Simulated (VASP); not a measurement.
# Li2S (Fm-3m) in VASP: relaxation of cell and atoms with r2SCAN

Aim: the relaxation of cell and atoms of Li2S with r2SCAN.

All numbers are computed with VASP 6.6.1; they aren't measurements. Logs are shortened: lines on timing, memory, paths and dates and some standing lists are left out, and cuts for length are marked.

### Step 1. The cell of the first run

The structure is cubic, space group Fm-3m (No. 225). Conventional cell: a = 5.708 Å, b = 5.708 Å, c = 5.708 Å, α = 90.00°, β = 90.00°, γ = 90.00°. Li (site symmetry -43m) has 4 S at 2.47 Å and 6 Li at 2.85 Å within 3.3 Å. S (site symmetry m-3m) has 8 Li at 2.47 Å within 3.3 Å.

### Step 2. Relaxation of cell and atoms, r2SCAN

File POSCAR:

```
Li2S
1.0
    0.0000000000      2.8540000000      2.8540000000
    2.8540000000      0.0000000000      2.8540000000
    2.8540000000      2.8540000000      0.0000000000
Li S
2 1
Direct
    0.2500000000      0.2500000000      0.2500000000
    0.7500000000      0.7500000000      0.7500000000
    0.0000000000      0.0000000000      0.0000000000
```

File INCAR.step1:

```
PREC     = Accurate       # precision mode
ENCUT    = 830            # plane-wave cutoff, eV
ISMEAR   = 0              # smearing method
SIGMA    = 0.02           # smearing width, eV
LREAL    = F              # projectors in reciprocal space
LASPH    = T              # aspherical terms in the spheres
NELM     = 120            # most SCF steps
GGA      = PE             # functional
ALGO     = Normal         # electronic algorithm
EDIFF    = 1E-5           # SCF threshold, eV
LWAVE    = T              # write WAVECAR
LCHARG   = F              # write CHGCAR
GGA_COMPAT= F            
IBRION   = 2              # ionic algorithm
ISIF     = 3              # what is computed and relaxed
EDIFFG   = -0.005         # ionic threshold
NELMIN   = 4            
NSW      = 100            # ionic steps
```

File INCAR.step2:

```
PREC     = Accurate       # precision mode
ENCUT    = 830            # plane-wave cutoff, eV
EDIFF    = 1E-7           # SCF threshold, eV
ISMEAR   = 0              # smearing method
SIGMA    = 0.02           # smearing width, eV
LREAL    = F              # projectors in reciprocal space
LASPH    = T              # aspherical terms in the spheres
NELM     = 120            # most SCF steps
ALGO     = Normal         # electronic algorithm
ISIF     = 3              # what is computed and relaxed
LWAVE    = F              # write WAVECAR
LCHARG   = F              # write CHGCAR
METAGGA  = R2SCAN         # meta-GGA
LMIXTAU  = T            
IBRION   = 2              # ionic algorithm
NSW      = 80             # ionic steps
EDIFFG   = -0.005         # ionic threshold
ISTART   = 1            
GGA_COMPAT= F            
NELMIN   = 4
```

File KPOINTS:

```
Automatic mesh
0
Gamma
  6 6 6
```

Potentials or basis: VASP PAW PBE potentials, release 64 (Li_sv, S).

Launch:

```console
> cat potpaw_PBE.64/Li_sv/POTCAR potpaw_PBE.64/S/POTCAR > POTCAR
> cp INCAR.step1 INCAR
> mpirun -np 1 vasp_std > vasp.out
> cp INCAR.step2 INCAR
> mpirun -np 1 vasp_std > vasp.out
```

OUTCAR:

```text
PREC = Accurate
   ENCUT = 830
   EDIFF = 1E-7
   ISMEAR = 0
   LREAL = F
   LASPH = T
   NELM = 120
   ISIF = 3
   METAGGA = R2SCAN
   IBRION = 2
   NSW = 80
   EDIFFG = -0.005
   ISTART = 1
   NELMIN = 4

 ion  position               nearest neighbor table
   1  0.250  0.250  0.250-   3 2.47   3 2.47   3 2.47   3 2.47
   2  0.750  0.750  0.750-   3 2.47   3 2.47   3 2.47   3 2.47
   3  0.000  0.000  0.000-   2 2.47   2 2.47   2 2.47   1 2.47   2 2.47   1 2.47   1 2.47   1 2.47

  LATTYP: Found a face centered cubic cell.
 ALAT       =     5.7080000000

  Lattice vectors:

 A1 = (   0.0000000000,   2.8540000000,   2.8540000000)
 A2 = (   2.8540000000,   0.0000000000,   2.8540000000)
 A3 = (   2.8540000000,   2.8540000000,   0.0000000000)

Analysis of symmetry for initial positions (statically):
=====================================================================
 Subroutine PRICEL returns:
 Original cell was already a primitive cell.

 Routine SETGRP: Setting up the symmetry group for a
 face centered cubic supercell.

 Subroutine GETGRP returns: Found 48 space group operations
 (whereof 48 operations were pure point group operations)
 out of a pool of 48 trial point group operations.

The static configuration has the point symmetry O_h .

Analysis of symmetry for dynamics (positions and initial velocities):
=====================================================================
 Subroutine PRICEL returns:
 Original cell was already a primitive cell.

 Routine SETGRP: Setting up the symmetry group for a
 face centered cubic supercell.

 Subroutine GETGRP returns: Found 48 space group operations
 (whereof 48 operations were pure point group operations)
 out of a pool of 48 trial point group operations.

The dynamic configuration has the point symmetry O_h .

 Subroutine INISYM returns: Found 48 space group operations
 (whereof 48 operations are pure point group operations),
 and found     1 'primitive' translations

----------------------------------------------------------------------------------------

                                     Primitive cell

  volume of cell :      46.4935

  direct lattice vectors                    reciprocal lattice vectors
     0.000000000  2.854000000  2.854000000    -0.175192712  0.175192712  0.175192712
     2.854000000  0.000000000  2.854000000     0.175192712 -0.175192712  0.175192712
     2.854000000  2.854000000  0.000000000     0.175192712  0.175192712 -0.175192712

  length of vectors
     4.036165507  4.036165507  4.036165507     0.303442678  0.303442678  0.303442678

  position of ions in fractional coordinates (direct lattice)
     0.250000000  0.250000000  0.250000000
     0.750000000  0.750000000  0.750000000
     0.000000000  0.000000000  0.000000000

  ion indices of the primitive-cell ions
   primitive index   ion index
                 1           1
                 2           2
                 3           3

----------------------------------------------------------------------------------------

 KPOINTS: Automatic mesh

Automatic generation of k-mesh.
 Grid dimensions read from file:
 generate k-points for:    6    6    6

 Generating k-lattice:

  Cartesian coordinates                     Fractional coordinates (reciprocal lattice)
    -0.029198785  0.029198785  0.029198785     0.166666667  0.000000000  0.000000000
     0.029198785 -0.029198785  0.029198785     0.000000000  0.166666667  0.000000000
     0.029198785  0.029198785 -0.029198785     0.000000000  0.000000000  0.166666667

  Length of vectors
     0.050573780  0.050573780  0.050573780

  Shift w.r.t. Gamma in fractional coordinates (k-lattice)
     0.000000000  0.000000000  0.000000000

 Subroutine IBZKPT returns following result:
 ===========================================

 Found     16 irreducible k-points:

 Following reciprocal coordinates:
            Coordinates               Weight
  0.000000  0.000000  0.000000      1.000000
  0.166667  0.000000  0.000000      8.000000
  0.333333  0.000000  0.000000      8.000000
  0.500000  0.000000  0.000000      4.000000
  0.166667  0.166667  0.000000      6.000000
  0.333333  0.166667  0.000000     24.000000
[... 8 lines left out ...]
 -0.333333  0.333333  0.166667     24.000000
 -0.333333  0.500000  0.166667     12.000000
   k-points           NKPTS =     16   k-points in BZ     NKDIM =     16   number of bands    NBANDS=     10
   number of dos      NEDOS =    301   number of ions     NIONS =      3
   total plane-waves  NPLWV =  64000
   dimension x,y,z NGX =    40 NGY =   40 NGZ =   40
   dimension x,y,z NGXF=    80 NGYF=   80 NGZF=   80
   ions per type =               2   1
   NGX,Y,Z   is equivalent  to a cutoff of  16.48, 16.48, 16.48 a.u.
   NGXF,Y,Z  is equivalent  to a cutoff of  32.95, 32.95, 32.95 a.u.
 SYSTEM =  unknown system
   PREC   = accura    normal or accurate (medium, high low for compatibility)
   ISTART =      1    job   : 0-new  1-cont  2-samecut
   ICHARG =      0    charge: 1-file 2-atom 10-const
   ISPIN  =      1    spin polarized calculation?
   LNONCOLLINEAR =      F non collinear calculations
   LSORBIT =      F    spin-orbit coupling
   LASPH  =      T    aspherical Exc in radial PAW
   ENCUT  =  830.0 eV  61.00 Ry    7.81 a.u.   9.48  9.48  9.48*2*pi/ulx,y,z
   NELM   =    120;   NELMIN=  4; NELMDL=  0     # of ELM steps
   EDIFF  = 0.1E-06   stopping-criterion for ELM
   LREAL  =      F    real-space projection
   EDIFFG = -.5E-02   stopping-criterion for IOM
   NSW    =     80    number of steps for IOM
   IBRION =      2    ionic relax: 0-MD 1-quasi-New 2-CG
   NFREE  =      1    steps in history (QN), initial steepest desc. (CG)
   ISIF   =      3    stress and relaxation
   ISYM   =      2    0-nonsym 1-usesym 2-fastsym
   POTIM  = 0.5000    time-step for ionic-motion
   TEBEG  =    0.0;   TEEND  =   0.0 temperature during run
   PSTRESS=    0.0 pullay stress
   NELECT =      12.0000    total number of electrons
   NUPDOWN=      -1.0000    fix difference up-down
   EMIN   =  10.00;   EMAX   =-10.00  energy-range for DOS
   EFERMI =   0.00;   METHOD = LEGACY
   ISMEAR =     0;   SIGMA  =   0.02  broadening in eV -4-tet -1-fermi 0-gaus
   EFERMI_NEDOS =   21; number of points for ismear=-14 and -15
   IALGO  =     38    algorithm
   IMIX   =      4    mixing-type and parameters
     AMIX     =   0.40;   BMIX     =  1.00
     AMIX_MAG =   1.60;   BMIX_MAG =  1.00
  volume/ion in A,a.u.               =      15.50       104.58
  Fermi-wavevector in a.u.,A,eV,Ry     =   1.042328  1.969715 14.782032  1.086449
  Thomas-Fermi vector in A             =   2.176989
   LORBIT       =      0    0 simple, 1 ext, 2 COOP (PROOUT), +10 PAW based schemes
   METAGGA = R2SCAN    functional components
   LHFCALC =     F    Hartree Fock is set to
   AEXX    =    0.0000 exact exchange contribution
   IVDW    =     0    specifies the selected vdW correction
   LEPSILON=     F    determine dielectric tensor
   LRPA    =     F    only Hartree local field effects (RPA)
 conjugate gradient relaxation of ions
 non-spin polarized calculation
 Gauss-broadening in eV      SIGMA  =   0.02
  energy-cutoff  :      830.00
  volume of cell :       46.49
 maximum number of plane-waves:      2565
 NGX is ok and might be reduce to    40
   NGX = 19   NGY = 19   NGZ = 19

--------------------------------------- Ionic step        1  -------------------------------------------

 number of electron      12.0000003 magnetization

 Free energy of the ion-electron system (eV)
  ---------------------------------------------------
  ext. energy  EPLUGINS =         0.00000000
  ---------------------------------------------------
  free energy    TOTEN  =       -17.38294846 eV

  energy without entropy =      -17.38294846  energy(sigma->0) =      -17.38294846

------------------------ aborting loop because EDIFF is reached ----------------------------------------

  FORCE on cell =-STRESS in cart. coord.  units (eV):
  Direction    XX          YY          ZZ          XY          YZ          ZX
  --------------------------------------------------------------------------------------
  -------------------------------------------------------------------------------------
  Total       -0.1675070     -0.1675070     -0.1675070     -0.0000000      0.0000000     -0.0000000
  in kB       -5.7723361     -5.7723361     -5.7723361     -0.0000000      0.0000000     -0.0000000
  external PRESSURE =      -5.7723361 kB  Pullay stress =       0.0000000 kB

 VOLUME and BASIS-vectors are now :
 -----------------------------------------------------------------------------
  energy-cutoff  :      830.00
  volume of cell :       46.49
      direct lattice vectors                 reciprocal lattice vectors
     0.000000000  2.854000000  2.854000000    -0.175192712  0.175192712  0.175192712
     2.854000000  0.000000000  2.854000000     0.175192712 -0.175192712  0.175192712
     2.854000000  2.854000000  0.000000000     0.175192712  0.175192712 -0.175192712
[... 38 lines left out ...]
 POSITION                                       TOTAL-FORCE (eV/Angst)
 -----------------------------------------------------------------------------------
      1.42316      1.42316      1.42316        -0.000000      0.000000     -0.000000
      4.26947      4.26947      4.26947         0.000000     -0.000000      0.000000
     -0.00000      2.84631      2.84631        -0.000000     -0.000000      0.000000
 -----------------------------------------------------------------------------------
    total drift:                               -0.000000     -0.000000      0.000000

  FREE ENERGIE OF THE ION-ELECTRON SYSTEM (eV)
  ---------------------------------------------------
  free  energy   TOTEN  =       -17.3839171574 eV

  energy  without entropy=      -17.3839171574  energy(sigma->0) =      -17.38391716

--------------------------------------- Ionic step        3  -------------------------------------------

 number of electron      12.0000004 magnetization

 Free energy of the ion-electron system (eV)
  ---------------------------------------------------
  ext. energy  EPLUGINS =         0.00000000
  ---------------------------------------------------
  free energy    TOTEN  =       -17.38412872 eV

  energy without entropy =      -17.38412872  energy(sigma->0) =      -17.38412872

 E-fermi :   1.3389     XC(G=0):  -8.9438

 val. band max:        1.2415477976   @ k =   0.0000   0.0000   0.0000
 cond. band min:       5.0948841244   @ k =   0.5000   0.5000   0.0000
 fundamental gap:      3.8533363268
 Fermi energy:         1.3389377763

 k-point     1 :       0.0000    0.0000    0.0000
  band No.  band energies     occupation
      1     -44.3536      2.00000
      2     -44.3112      2.00000
      3     -10.2581      2.00000
      4       1.2415      2.00000
      5       1.2415      2.00000
      6       1.2415      2.00000
      7       6.3183      0.00000
      8       8.1519      0.00000
      9       8.1519      0.00000
     10       8.1519      0.00000

 k-point     2 :       0.1667    0.0000    0.0000
  band No.  band energies     occupation
      1     -44.3505      2.00000
      2     -44.3138      2.00000
      3     -10.1572      2.00000
      4       0.3017      2.00000
      5       1.0944      2.00000
      6       1.0944      2.00000
      7       6.9676      0.00000
      8       8.5386      0.00000
      9       8.5386      0.00000
     10       8.8008      0.00000
[... 202 lines left out ...]
 POSITION                                       TOTAL-FORCE (eV/Angst)
 -----------------------------------------------------------------------------------
      1.42042      1.42042      1.42042        -0.000000     -0.000000     -0.000000
      4.26126      4.26126      4.26126         0.000000      0.000000      0.000000
      0.00000      0.00000      0.00000        -0.000000      0.000000     -0.000000
 -----------------------------------------------------------------------------------
    total drift:                                0.000000     -0.000000      0.000000

  FREE ENERGIE OF THE ION-ELECTRON SYSTEM (eV)
  ---------------------------------------------------
  free  energy   TOTEN  =       -17.3841287160 eV

  energy  without entropy=      -17.3841287160  energy(sigma->0) =      -17.38412872

 reached required accuracy - stopping structural energy minimisation
```

Run time: 6.1 min. Hardware: 1 thread of Intel Xeon Platinum 8259CL at 2.50GHz (Skylake/Cascade Lake), shared host; peak memory 0.25 GiB.

What came out:

* Free energy: -17.3841 eV
* Relaxed volume: 15.28 Å³/atom
* Relaxed cell: a = 4.018 Å, b = 4.018 Å, c = 4.018 Å, α = 60.00°, β = 60.00°, γ = 60.00°
* Space group after relaxing (to 0.1 Å): Fm-3m (No. 225)
* Energy gained by relaxing: 0.4 meV/atom
* Ionic steps: 3
* Pressure after relaxing: 0.0 GPa
* Band gap on the k mesh: 3.85 eV (least direct gap 5.08 eV)

Step by step:
```
step  energy change (eV)  largest force (eV/Å)  pressure (GPa)  volume (Å³)
   1              0.0000                0.0000           -0.58        46.49
   2             -0.0010                0.0000           -0.25        46.12
   3             -0.0012                0.0000           -0.01        45.85
```

Final structure:
```yaml
crystal:
  lattice:
    - [0.00000, 2.84084, 2.84084]
    - [2.84084, 0.00000, 2.84084]
    - [2.84084, 2.84084, 0.00000]
  atoms:
    - { symbol: Li, position: [0.25000, 0.25000, 0.25000] }
    - { symbol: Li, position: [0.75000, 0.75000, 0.75000] }
    - { symbol: S, position: [0.00000, 0.00000, 0.00000] }
```

Levels at points of the mesh, in eV from the valence-band top:
| k point | band 3 | band 4 | band 5 | band 6 | band 7 | band 8 | band 9 | band 10 |
| --- | --- | --- | --- | --- | --- | --- | --- | --- |
| (0.00, 0.00, 0.00) | -11.50 | 0.00 | 0.00 | 0.00 | 5.08 | 6.91 | 6.91 | 6.91 |
| (0.50, 0.00, 0.00) | -11.05 | -2.91 | -0.51 | -0.51 | 7.00 | 7.19 | 7.19 | 9.16 |
| (0.50, 0.50, 0.00) | -10.92 | -2.17 | -1.45 | -1.45 | 3.85 | 7.91 | 12.20 | 12.20 |

Caveat: the PAW data sets were made with another functional, which shifts forces and pressure a little. A k mesh can miss the band edges.
